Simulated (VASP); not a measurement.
# Ti2CuSb3 (P-4m2) in VASP: notebook

The runs below take Ti2CuSb3 through single point, with PBEsol.

All numbers are computed with VASP 6.6.1; they aren't measurements. Logs are shortened: lines on timing, memory, paths and dates and some standing lists are left out, and cuts for length are marked.

### Step 1. The cell of the first run

The structure is tetragonal, space group P-4m2 (No. 115). Conventional cell: a = 3.674 Å, b = 3.674 Å, c = 8.008 Å, α = 90.00°, β = 90.00°, γ = 90.00°. Within 3.7 Å of Ti (site symmetry 2mm) lie 7 Sb at 2.75 to 2.89 Å and 2 Cu at 2.79 Å and 4 Ti at 3.67 Å. Cu (site symmetry -4m2) has 8 Sb at 2.60 to 3.53 Å and 4 Ti at 2.79 Å and 4 Cu at 3.67 Å within 3.7 Å. Within 3.7 Å of Sb (site symmetry 2mm) lie 5 Ti at 2.75 to 2.89 Å and 10 Sb at 3.27 to 3.67 Å and 2 Cu at 3.53 Å. Within 3.7 Å of Sb (site symmetry -4m2) lie 4 Cu at 2.60 Å and 4 Ti at 2.79 Å and 8 Sb at 3.53 to 3.67 Å.

### Step 2. Single point, PBEsol (equal strain along all axes, cell held: -2.0 %, then relaxed in part)

Contents of INCAR:

```
  PREC = Accurate
  ENCUT = 520
  EDIFF = 1E-6
  ISMEAR = 0
  SIGMA = 0.1
  LREAL = False
  LASPH = True
  NELM = 60
  ALGO = Normal
  ISIF = 2
  LWAVE = False
  LCHARG = True
  GGA = PS
  LELF = True
  LVHAR = True
  NBANDS = 34
```

Contents of KPOINTS:

```
regular mesh
0
Gamma
  10 10 6
```

Contents of POSCAR:

```
Ti2CuSb3
1.0
    3.6737469570      0.0000000000      0.0000000000
    0.0000000000      3.6737469570      0.0000000000
    0.0000000000      0.0000000000      8.0079994687
Ti Cu Sb
2 1 3
Direct
    0.0000000000      0.5000000000      0.7377194917
    0.5000000000      0.0000000000      0.2622805083
    0.0000000000      0.0000000000      0.0000000000
    0.0000000000      0.5000000000      0.3762654170
    0.5000000000      0.0000000000      0.6237345830
    0.5000000000      0.5000000000      0.0000000000
```

Potentials or basis: VASP PAW PBE potentials, release 64 (Ti_sv, Cu, Sb).

Launch:

```bash
$ cat potpaw_PBE.64/Ti_sv/POTCAR potpaw_PBE.64/Cu/POTCAR potpaw_PBE.64/Sb/POTCAR > POTCAR
$ mpirun -np 1 vasp_std > vasp.out
```

OUTCAR:

```text
PREC = Accurate
   ENCUT = 520
   EDIFF = 1E-6
   ISMEAR = 0
   LREAL = False
   LASPH = True
   NELM = 60
   ISIF = 2
   GGA = PS

 ion  position               nearest neighbor table
   1  0.000  0.500  0.738-   5 2.75   5 2.75   5 2.75   5 2.75   3 2.79   6 2.79   6 2.79   3 2.79
                             4 2.89
   2  0.500  0.000  0.262-   4 2.75   4 2.75   4 2.75   4 2.75   6 2.79   3 2.79   6 2.79   3 2.79
                             5 2.89
   3  0.000  0.000  0.000-   6 2.60   6 2.60   6 2.60   6 2.60   2 2.79   2 2.79   1 2.79   1 2.79

   4  0.000  0.500  0.376-   2 2.75   2 2.75   2 2.75   2 2.75   1 2.89   5 3.27   5 3.27   5 3.27
                             5 3.27   6 3.53   6 3.53
   5  0.500  0.000  0.624-   1 2.75   1 2.75   1 2.75   1 2.75   2 2.89   4 3.27   4 3.27   4 3.27
                             4 3.27   6 3.53   6 3.53
   6  0.500  0.500  0.000-   3 2.60   3 2.60   3 2.60   3 2.60   2 2.79   1 2.79   1 2.79   2 2.79
                             4 3.53   5 3.53   4 3.53   5 3.53

  LATTYP: Found a simple tetragonal cell.
 ALAT       =     3.6737469570
 C/A-ratio  =     2.1797907048

  Lattice vectors:

 A1 = (   3.6737469570,   0.0000000000,   0.0000000000)
 A2 = (   0.0000000000,   3.6737469570,   0.0000000000)
 A3 = (   0.0000000000,   0.0000000000,   8.0079994687)

Analysis of symmetry for initial positions (statically):
=====================================================================
 Subroutine PRICEL returns:
 Original cell was already a primitive cell.

 Routine SETGRP: Setting up the symmetry group for a
 simple tetragonal supercell.

 Subroutine GETGRP returns: Found  8 space group operations
 (whereof  8 operations were pure point group operations)
 out of a pool of 16 trial point group operations.

The static configuration has the point symmetry D_2d.

Analysis of symmetry for dynamics (positions and initial velocities):
=====================================================================
 Subroutine PRICEL returns:
 Original cell was already a primitive cell.

 Routine SETGRP: Setting up the symmetry group for a
 simple tetragonal supercell.

 Subroutine GETGRP returns: Found  8 space group operations
 (whereof  8 operations were pure point group operations)
 out of a pool of 16 trial point group operations.

The dynamic configuration has the point symmetry D_2d.

 Subroutine INISYM returns: Found  8 space group operations
 (whereof  8 operations are pure point group operations),
 and found     1 'primitive' translations

----------------------------------------------------------------------------------------

                                     Primitive cell

  volume of cell :     108.0793

  direct lattice vectors                    reciprocal lattice vectors
     3.673746957  0.000000000  0.000000000     0.272201655  0.000000000  0.000000000
     0.000000000  3.673746957  0.000000000     0.000000000  0.272201655  0.000000000
     0.000000000  0.000000000  8.007999469     0.000000000  0.000000000  0.124875133

  length of vectors
     3.673746957  3.673746957  8.007999469     0.272201655  0.272201655  0.124875133

  position of ions in fractional coordinates (direct lattice)
     0.000000000  0.500000000  0.737719492
     0.500000000  0.000000000  0.262280508
     0.000000000  0.000000000  0.000000000
     0.000000000  0.500000000  0.376265417
     0.500000000  0.000000000  0.623734583
     0.500000000  0.500000000  0.000000000

  ion indices of the primitive-cell ions
   primitive index   ion index
                 1           1
                 2           2
                 3           3
                 4           4
                 5           5
                 6           6

----------------------------------------------------------------------------------------

 KPOINTS: regular mesh

Automatic generation of k-mesh.
 Grid dimensions read from file:
 generate k-points for:   10   10    6

 Generating k-lattice:

  Cartesian coordinates                     Fractional coordinates (reciprocal lattice)
     0.027220165  0.000000000  0.000000000     0.100000000  0.000000000  0.000000000
     0.000000000  0.027220165  0.000000000     0.000000000  0.100000000  0.000000000
     0.000000000  0.000000000  0.020812522     0.000000000  0.000000000  0.166666667

  Length of vectors
     0.027220165  0.027220165  0.020812522

  Shift w.r.t. Gamma in fractional coordinates (k-lattice)
     0.000000000  0.000000000  0.000000000

 Subroutine IBZKPT returns following result:
 ===========================================

 Found     84 irreducible k-points:

 Following reciprocal coordinates:
            Coordinates               Weight
  0.000000  0.000000  0.000000      1.000000
  0.100000  0.000000  0.000000      4.000000
  0.200000  0.000000  0.000000      4.000000
  0.300000  0.000000  0.000000      4.000000
  0.400000  0.000000  0.000000      4.000000
  0.500000  0.000000  0.000000      2.000000
[... 16 lines left out ...]
  0.100000  0.000000  0.166667      8.000000
  0.200000  0.000000  0.166667      8.000000
 [... further k-points ...]
   k-points           NKPTS =     84   k-points in BZ     NKDIM =     84   number of bands    NBANDS=     34
   number of dos      NEDOS =    301   number of ions     NIONS =      6
   total plane-waves  NPLWV =  47040
   dimension x,y,z NGX =    28 NGY =   28 NGZ =   60
   dimension x,y,z NGXF=    56 NGYF=   56 NGZF=  120
   ions per type =               2   1   3
   NGX,Y,Z   is equivalent  to a cutoff of  12.67, 12.67, 12.46 a.u.
   NGXF,Y,Z  is equivalent  to a cutoff of  25.34, 25.34, 24.91 a.u.
 SYSTEM =  unknown system
   PREC   = accura    normal or accurate (medium, high low for compatibility)
   ISTART =      0    job   : 0-new  1-cont  2-samecut
   ICHARG =      2    charge: 1-file 2-atom 10-const
   ISPIN  =      1    spin polarized calculation?
   LNONCOLLINEAR =      F non collinear calculations
   LSORBIT =      F    spin-orbit coupling
   LASPH  =      T    aspherical Exc in radial PAW
   ENCUT  =  520.0 eV  38.22 Ry    6.18 a.u.   6.83  6.83 14.89*2*pi/ulx,y,z
   NELM   =     60;   NELMIN=  2; NELMDL= -5     # of ELM steps
   EDIFF  = 0.1E-05   stopping-criterion for ELM
   LREAL  =      F    real-space projection
   EDIFFG = 0.1E-04   stopping-criterion for IOM
   NSW    =      0    number of steps for IOM
   IBRION =     -1    ionic relax: 0-MD 1-quasi-New 2-CG
   NFREE  =      0    steps in history (QN), initial steepest desc. (CG)
   ISIF   =      2    stress and relaxation
   ISYM   =      2    0-nonsym 1-usesym 2-fastsym
   POTIM  = 0.5000    time-step for ionic-motion
   TEBEG  =    0.0;   TEEND  =   0.0 temperature during run
   PSTRESS=    0.0 pullay stress
   NELECT =      50.0000    total number of electrons
   NUPDOWN=      -1.0000    fix difference up-down
   EMIN   =  10.00;   EMAX   =-10.00  energy-range for DOS
   EFERMI =   0.00;   METHOD = LEGACY
   ISMEAR =     0;   SIGMA  =   0.10  broadening in eV -4-tet -1-fermi 0-gaus
   EFERMI_NEDOS =   21; number of points for ismear=-14 and -15
   IALGO  =     38    algorithm
   IMIX   =      4    mixing-type and parameters
     AMIX     =   0.40;   BMIX     =  1.00
     AMIX_MAG =   1.60;   BMIX_MAG =  1.00
  volume/ion in A,a.u.               =      18.01       121.56
  Fermi-wavevector in a.u.,A,eV,Ry     =   1.266147  2.392670 21.811870  1.603127
  Thomas-Fermi vector in A             =   2.399363
   LORBIT       =      0    0 simple, 1 ext, 2 COOP (PROOUT), +10 PAW based schemes
   GGA     = PS    functional components
   LHFCALC =     F    Hartree Fock is set to
   AEXX    =    0.0000 exact exchange contribution
   IVDW    =     0    specifies the selected vdW correction
   LEPSILON=     F    determine dielectric tensor
   LRPA    =     F    only Hartree local field effects (RPA)
 non-spin polarized calculation
 Gauss-broadening in eV      SIGMA  =   0.10
  energy-cutoff  :      520.00
  volume of cell :      108.08
 maximum number of plane-waves:      2944
 NGX is ok and might be reduce to    28
   NGX = 13   NGY = 13   NGZ = 29

 number of electron      50.0000019 magnetization

 Free energy of the ion-electron system (eV)
  ---------------------------------------------------
  ext. energy  EPLUGINS =         0.00000000
  ---------------------------------------------------
  free energy    TOTEN  =       -36.65187283 eV

  energy without entropy =      -36.62679506  energy(sigma->0) =      -36.63933394

 E-fermi :  10.0027     XC(G=0): -11.6825

 val. band max:        9.9988547513   @ k =   0.2000   0.0000   0.1667
 cond. band min:      10.0029671930   @ k =   0.2000   0.2000   0.1667
 fundamental gap:      0.0041124417
 Fermi energy:        10.0026528900

 k-point     1 :       0.0000    0.0000    0.0000
  band No.  band energies     occupation
      1     -46.4905      2.00000
      2     -46.4900      2.00000
      3     -22.9293      2.00000
      4     -22.9169      2.00000
      5     -22.9081      2.00000
      6     -22.9081      2.00000
[... 26 lines left out ...]
     33      13.0679      0.00000
     34      13.9868      0.00000

 k-point     2 :       0.1000    0.0000    0.0000
  band No.  band energies     occupation
      1     -46.4902      2.00000
      2     -46.4898      2.00000
      3     -22.9285      2.00000
      4     -22.9168      2.00000
      5     -22.9123      2.00000
      6     -22.9075      2.00000
[... 26 lines left out ...]
     33      13.2267      0.00000
     34      14.0309      0.00000

 k-point     3 :       0.2000    0.0000    0.0000
  band No.  band energies     occupation
      1     -46.4896      2.00000
      2     -46.4892      2.00000
      3     -22.9267      2.00000
      4     -22.9227      2.00000
      5     -22.9163      2.00000
      6     -22.9058      2.00000
[... 26 lines left out ...]
     33      14.0016      0.00000
     34      14.1432      0.00000
[... 704 lines left out ...]
 k-point    23 :       0.1000    0.0000    0.1667
  band No.  band energies     occupation
      1     -46.4902      2.00000
      2     -46.4898      2.00000
      3     -22.9278      2.00000
      4     -22.9175      2.00000
      5     -22.9122      2.00000
      6     -22.9075      2.00000
[... 26 lines left out ...]
     33      13.3531      0.00000
     34      14.1493      0.00000

 k-point    24 :       0.2000    0.0000    0.1667
  band No.  band energies     occupation
      1     -46.4895      2.00000
      2     -46.4892      2.00000
      3     -22.9263      2.00000
      4     -22.9226      2.00000
      5     -22.9169      2.00000
      6     -22.9058      2.00000
[... 26 lines left out ...]
     33      13.6111      0.00000
     34      14.3271      0.00000

 [... further k-points ...]
[... 5 lines left out ...]
  --------------------------------------------------------------------------------------
  -------------------------------------------------------------------------------------
  Total        5.1416815      5.1416815      4.9734035      0.0000000      0.0000000      0.0000000
  in kB       76.2207543     76.2207543     73.7261857      0.0000000      0.0000000      0.0000000
  external PRESSURE =      75.3892314 kB  Pullay stress =       0.0000000 kB

 VOLUME and BASIS-vectors are now :
 -----------------------------------------------------------------------------
  energy-cutoff  :      520.00
  volume of cell :      108.08
      direct lattice vectors                 reciprocal lattice vectors
     3.673746957  0.000000000  0.000000000     0.272201655  0.000000000  0.000000000
     0.000000000  3.673746957  0.000000000     0.000000000  0.272201655  0.000000000
     0.000000000  0.000000000  8.007999469     0.000000000  0.000000000  0.124875133

 POSITION                                       TOTAL-FORCE (eV/Angst)
 -----------------------------------------------------------------------------------
      0.00000      1.83687      5.90766         0.000000     -0.000000     -0.005710
      1.83687      0.00000      2.10034        -0.000000     -0.000000      0.005710
      0.00000      0.00000      0.00000        -0.000000     -0.000000      0.000000
      0.00000      1.83687      3.01313        -0.000000     -0.000000     -0.008014
      1.83687      0.00000      4.99487        -0.000000     -0.000000      0.008014
      1.83687      1.83687      0.00000        -0.000000      0.000000      0.000000
 -----------------------------------------------------------------------------------
    total drift:                               -0.000000      0.000000      0.000000

  FREE ENERGIE OF THE ION-ELECTRON SYSTEM (eV)
  ---------------------------------------------------
  free  energy   TOTEN  =       -36.6518728274 eV

  energy  without entropy=      -36.6267950592  energy(sigma->0) =      -36.63933394
```

It took 4.7 min on 1 thread of Intel Xeon Platinum 8559C (Emerald Rapids), shared host; peak memory 0.42 GiB.

Results:

```yaml
Free_energy: -36.6519 eV
Pressure: 7.5 GPa
Largest_force: 0.008 eV/Å
Band_gap_on_the_k_mesh: zero (bands 25 and 26 overlap by 2.27 eV)
```

Forces on the atoms (eV/Å):
```
Ti   0.000  0.000 -0.006
Ti   0.000  0.000  0.006
Cu   0.000  0.000  0.000
Sb   0.000  0.000 -0.008
Sb   0.000  0.000  0.008
Sb   0.000  0.000  0.000
```

Stress tensor (GPa, compression positive):
```
7.62 0.00 0.00
0.00 7.62 0.00
0.00 0.00 7.37
```

Levels at points of the mesh, in eV from the Fermi level:
```csv
k point,band 21,band 22,band 23,band 24,band 25,band 26,band 27,band 28,band 29,band 30
"(0.00, 0.00, 0.00)",-1.13,-1.07,-1.07,-0.81,0.73,0.73,0.93,1.16,1.16,2.18
"(0.50, 0.00, 0.00)",-1.13,-1.10,-0.82,-0.77,0.44,0.48,0.86,1.75,1.78,2.71
"(0.50, 0.50, 0.00)",-2.36,-2.34,-1.89,-1.85,-1.85,-1.40,-0.05,1.95,1.95,2.13
"(0.00, 0.00, 0.50)",-1.22,-1.22,-0.98,-0.48,0.55,1.13,1.15,1.15,1.19,1.47
"(0.50, 0.00, 0.50)",-1.90,-1.25,-1.21,-0.16,0.23,0.59,1.04,1.78,1.86,2.89
"(0.50, 0.50, 0.50)",-2.43,-2.38,-1.72,-1.58,-1.27,-1.27,-0.09,1.90,1.90,1.96
```

Caveat: the cell differs from its parent crystal (equal strain along all axes, cell held: -2.0 %, then relaxed in part); the cell stands under pressure; the PAW data sets were made with another functional, which shifts forces and pressure a little; spin-orbit coupling is left out, which moves the levels of the heavy elements.

(Part 1 of 2 ends here.)
